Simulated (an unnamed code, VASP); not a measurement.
# Cross-check of B26P27H2 (V_B-H2) between VASP and the unnamed code, part 2 of 2

Aim: how closely do two programs agree when they are given the same cell, functional and k mesh? Of the first pair: The structure shown is the start of the unnamed-code relaxation below; VASP solves that cell, so the two are compared at the walk's first step.

VASP 6.6.1 and the unnamed code.

So far. Step 3 (VASP: single point, r2SCAN, start cell, pair 1): The run ends at a pressure of -1.72 GPa, with forces up to 7.3 eV/Å.

## (4) Side by side

Known differences besides the potentials themselves: VASP keeps PBE cores, the unnamed code makes them for the functional; fixed occupations in the unnamed code, narrow Gaussian smearing in VASP; the cutoff is 500 eV in the unnamed code and 460 eV in VASP (PREC = Accurate, projectors in real space). Total energies have different zeros and are not compared.

Forces on 9 of the 55 atoms, those with the largest forces and the largest differences (eV/Å; atoms numbered as in POSCAR):

| atom | unnamed code x, y, z | VASP x, y, z |
| --- | --- | --- |
| B5 | 0.989, -0.111, 0.356 | 0.829, -0.015, 0.487 |
| P27 | 1.096, 1.526, -0.413 | 1.203, 1.366, -0.498 |
| P37 | -2.123, -2.356, -1.199 | -1.974, -2.385, -1.271 |
| P38 | 0.786, 0.592, -0.219 | 0.978, 0.484, -0.352 |
| P39 | -1.714, 0.441, -0.546 | -1.680, 0.438, -0.554 |
| P46 | -1.209, 1.139, 1.292 | -1.059, 1.032, 1.119 |
| P53 | -1.353, 1.190, 0.279 | -1.273, 1.182, 0.233 |
| H54 | -4.196, -4.346, -0.845 | -4.326, -4.386, -0.820 |
| H55 | 5.206, 5.131, -0.104 | 5.200, 5.116, 0.017 |

The forces differ by 66 meV/Å r.m.s., which is 6.4 % of the r.m.s. force of 1.031 eV/Å (both taken over all components). The cell carries a charge of +1 e against a uniform background, so its pressure also hangs on how the neutralising background is counted, and in a defect's cell a gap may be the spacing between its levels.

## (5) the unnamed code: relaxation, r2SCAN

This run makes the geometry at which the two programs are then compared.

The structure compared here is the end of the unnamed-code relaxation.

This is the run of step 2 again, met here at its other cell.

## (6) VASP: single point, r2SCAN, relaxed atoms in a fixed cell, pair 2

The same cell, functional and mesh now go to VASP, with its own data sets.

Input file INCAR:

```
SYSTEM = B26P27H2
PREC = Accurate
ENCUT = 460
EDIFF = 1E-06
NELM = 120
ISMEAR = 0
SIGMA = 0.01
LREAL = Auto
ALGO = Normal
METAGGA = R2SCAN
LASPH = .TRUE.
NELECT = 214
NBANDS = 152
LORBIT = 11
LWAVE = .FALSE.
LCHARG = .FALSE.
ISIF = 2
ISYM = 0
GGA_COMPAT = .FALSE.
LMIXTAU = .TRUE.
KPAR = 4
```

Input file POSCAR:

```
B26P27H2
1.0
    0.0000000000      6.8045562300      6.8045562300
    6.8045562300      0.0000000000      6.8045562300
    6.8045562300      6.8045562300      0.0000000000
B P H
26 27 2
Direct
    0.0004974555      0.9990466560      0.0006638166
    0.0006565015      0.9989336425      0.3331879093
    0.9967463874      0.0003353431      0.6681338309
    0.0011491086      0.3326681008      0.9998709415
    0.9992718689      0.3334419610      0.3324513449
    0.0001111488      0.3332168391      0.6680176206
    0.0011774666      0.6661518501      0.9993492451
    0.0006171715      0.6655587911      0.3335639167
    0.0012367543      0.6661336786      0.6665521765
    0.3339361765      0.9988756148      0.0003694278
    0.3333149177      0.9982789036      0.3338060225
    0.3333572971      0.9982730007      0.6680485383
    0.3316301354      0.3330085640      0.0016729936
    0.3329517997      0.3320229944      0.3344089657
    0.3319354844      0.3326915166      0.6669860581
    0.3340916225      0.6654454121      0.0006884800
    0.3340122665      0.6655833878      0.3332058794
    0.3354246864      0.6616496929      0.6681773665
    0.6680871355      0.9968057533      0.0013121749
    0.6670901108      0.9979076123      0.3343307765
    0.6677905605      0.9966596216      0.6668866908
    0.6669677555      0.3319474748      0.0059129705
    0.6669343551      0.3318516749      0.3294406765
    0.6677340382      0.6660982542      0.9998471195
    0.6685202881      0.6643000219      0.3323241311
    0.6682955261      0.6649728878      0.6679972211
    0.2507655918      0.2483796533      0.2510110467
    0.2505814052      0.2485138457      0.5840661093
    0.2516236467      0.2483131331      0.9167996210
    0.2503289220      0.5822689654      0.2506110654
    0.2513255412      0.5822370590      0.5827577507
    0.2511623550      0.5825057668      0.9172787761
    0.2503572124      0.9152948370      0.2502506158
    0.2515410160      0.9164644464      0.5828879408
    0.2502383956      0.9151876633      0.9180905744
    0.5835855970      0.2485416065      0.2510975321
    0.5783120778      0.2429994850      0.5737446363
    0.5786383147      0.2438755477      0.9383414527
    0.5833561725      0.5821832373      0.2499471335
    0.5814560216      0.5997025272      0.5764483711
    0.5833458744      0.5823636812      0.9181538996
    0.5834160477      0.9158844572      0.2508067524
    0.5835767220      0.9154103957      0.5839974398
    0.5833759250      0.9165686999      0.9166901394
    0.9172521563      0.2482751418      0.2499697854
    0.9347294517      0.2463752915      0.5765350899
    0.9174002493      0.2483047111      0.9181651303
    0.9182234913      0.5831577102      0.2489470560
    0.9182326649      0.5831593083      0.5830124341
    0.9177057125      0.5826391825      0.9166199867
    0.9173216418      0.9152745924      0.2505874665
    0.9173210281      0.9162068804      0.5827328023
    0.9175709551      0.9161383683      0.9172050984
    0.6485710916      0.3115103581      0.6107396698
    0.6492889965      0.3167162833      0.7617583591
```

Input file KPOINTS:

```
Points of the shifted mesh
8
Reciprocal
 0.2500000000  0.2500000000  0.2500000000 1
 0.2500000000  0.2500000000  0.7500000000 1
 0.2500000000  0.7500000000  0.2500000000 1
 0.2500000000  0.7500000000  0.7500000000 1
 0.7500000000  0.2500000000  0.2500000000 1
 0.7500000000  0.2500000000  0.7500000000 1
 0.7500000000  0.7500000000  0.2500000000 1
 0.7500000000  0.7500000000  0.7500000000 1
```

The projector-augmented-wave data sets are B, P and H (PBE family, release 64).

Launch:

```
$ mpirun -np 8 vasp_std
```

Numbers of over 12 decimals in the logs are rounded to 6 here.

The log of the run:

```text
[banner, memory and clock lines left out]
running    8 mpi-ranks, on    1 nodes
[...]
[... a notice as in an earlier step ...]

 [... a notice as in an earlier step ...]

 LDA part: xc-table for (None), standard interpolation
 POSCAR, INCAR and KPOINTS ok, starting setup
[...]
entering main loop
       N       E                     dE             d eps       ncg     rms          rms(c)
DAV:   1     0.481063653067E+03    0.48106E+03   -0.90142E+04  2432   0.118E+03
DAV:   2    -0.460254845843E+03   -0.94132E+03   -0.88760E+03  2952   0.214E+02
DAV:   3    -0.519667799279E+03   -0.59413E+02   -0.58514E+02  3024   0.505E+01
DAV:   4    -0.520858396473E+03   -0.11906E+01   -0.11807E+01  3048   0.763E+00
DAV:   5    -0.520890573893E+03   -0.32177E-01   -0.32091E-01  2992   0.111E+00BRMIX: very serious problems
 the old and the new charge density differ
 old charge density:   215.00000 new  214.00000
BRMIX: very serious problems
 the old and the new charge density differ
 old charge density:   215.00000 new  214.00000
BRMIX: very serious problems
 the old and the new charge density differ
 old charge density:   215.00000 new  214.00000
BRMIX: very serious problems
 the old and the new charge density differ
 old charge density:   215.00000 new  214.00000
    0.414E+01
DAV:   6    -0.491802913097E+03    0.29088E+02   -0.27038E+01  2744   0.109E+01    0.250E+01
DAV:   7    -0.463809954404E+03    0.27993E+02   -0.60315E+00  3032   0.580E+00    0.529E+00
DAV:   8    -0.468299217318E+03   -0.44893E+01   -0.96959E+00  2616   0.745E+00    0.218E+00
DAV:   9    -0.470920903819E+03   -0.26217E+01   -0.14119E+00  2648   0.345E+00    0.119E+00
[...]
DAV:  16    -0.470980046395E+03    0.14968E-03   -0.17756E-04  2608   0.467E-02    0.117E-02
DAV:  17    -0.470980056640E+03   -0.10245E-04   -0.53695E-05  2656   0.250E-02    0.693E-03
DAV:  18    -0.470980057264E+03   -0.62413E-06   -0.16271E-06  2440   0.306E-03
   1 F= -.47098006E+03 E0= -.47098006E+03  d E =-.846624E-08
```

Hardware: 8 MPI ranks of Intel Xeon Platinum 8488C (Sapphire Rapids), shared host.

From OUTCAR (step 6):

```text
  Total       -6.5382962     -6.7305455     -6.6205778      5.2135638     -0.0295432     -0.0658698
  in kB      -16.6243915    -17.1132080    -16.8336021     13.2561025     -0.0751170     -0.1674817
  external PRESSURE =     -16.8570672 kB  Pullay stress =       0.0000000 kB

 POSITION                                       TOTAL-FORCE (eV/Angst)
 -----------------------------------------------------------------------------------
      6.80259      0.00790      6.80145         0.000890     -0.000236      0.000442
      9.06450      2.27166      6.80177         0.001884      0.000313      0.000680
      4.54864     11.32877      6.78470         0.000794     -0.000926      0.000054
      9.06734      6.81150      2.27148         0.000849      0.000002      0.000380
      4.53111      9.06179      9.06853         0.001847      0.001545     -0.000859
      6.81296      4.54632      2.26815         0.000940     -0.003935     -0.002855
     11.33300      6.80814      4.54088        -0.000679      0.000371     -0.000695
      6.79859      2.27395      4.53303         0.000167     -0.000549      0.000785
      9.06834      4.54401      4.54116         0.000931      0.001202     -0.000213
      6.79942      2.27480      9.06919         0.001744      0.000863      0.000084
      9.06425      4.53946      9.06091         0.002082      0.000856      0.000770
     11.33858      6.81412      9.06115         0.000521     -0.000252      0.000332
      2.27736      2.26798      4.52257         0.001015      0.001322     -0.000861
      4.53477      4.54109      4.52486         0.001471     -0.000403      0.000376
[...]
-----------------------------------------------------------------------------------
    total drift:                                0.000195      0.001180     -0.000058

  FREE ENERGIE OF THE ION-ELECTRON SYSTEM (eV)
  ---------------------------------------------------
  free  energy   TOTEN  =      -470.9800572636 eV

  energy  without entropy=     -470.9800572552  energy(sigma->0) =     -470.98005726

[... 1 part as in an earlier step ...]

[... 1 further part left out ...]
```

The run ends at a pressure of -1.69 GPa, with forces up to 0.060 eV/Å.

## (7) Differences

Compared:

| quantity | unnamed code | VASP | difference |
| --- | --- | --- | --- |
| gap on the k mesh (eV) | 0.070 | 0.072 | -0.001 |

The largest component of a force difference here is 37 meV/Å. A gap on the mesh is an upper bound, since the band edges may lie between its points. The cell carries a charge of +1 e against a uniform background, so its pressure also hangs on how the neutralising background is counted, and in a defect's cell a gap may be the spacing between its levels.

## (8) What came out

```
r.m.s. force difference (single point, r2SCAN, start cell, pair 1)                            : 6.4 % of the r.m.s. force
difference in gap on the k mesh (single point, r2SCAN, relaxed atoms in a fixed cell, pair 2) : -0.0014 eV
r.m.s. force difference (single point, r2SCAN, relaxed atoms in a fixed cell, pair 2)         : 8.0 meV/Å
```

In words: The r.m.s. force difference is 6.4 % of the r.m.s. force (single point, r2SCAN, start cell, pair 1), beyond the 3 % picked in this series as the mark of a large difference. What causes the difference of the single point, r2SCAN, start cell, pair 1 pair stays open here. Such differences can come from data sets, numerical settings and the points named under the comparisons, not from the functional's error against experiment.

[Lines on the potential files, build, host, timing and source positions are cut from VASP's logs without a mark.]

[Logs are printed without paths, hosts, clocks, repeated set-up lines and the standing remarks that a program may print on its own settings, such as how far it seeks lower states.]

[Hosts, paths, dates, database ids (printed as entryN), source tags and the programs' standing remarks are cut or masked in the printed files.]

[VASP runs that did not converge can be left out without a line of their own.]
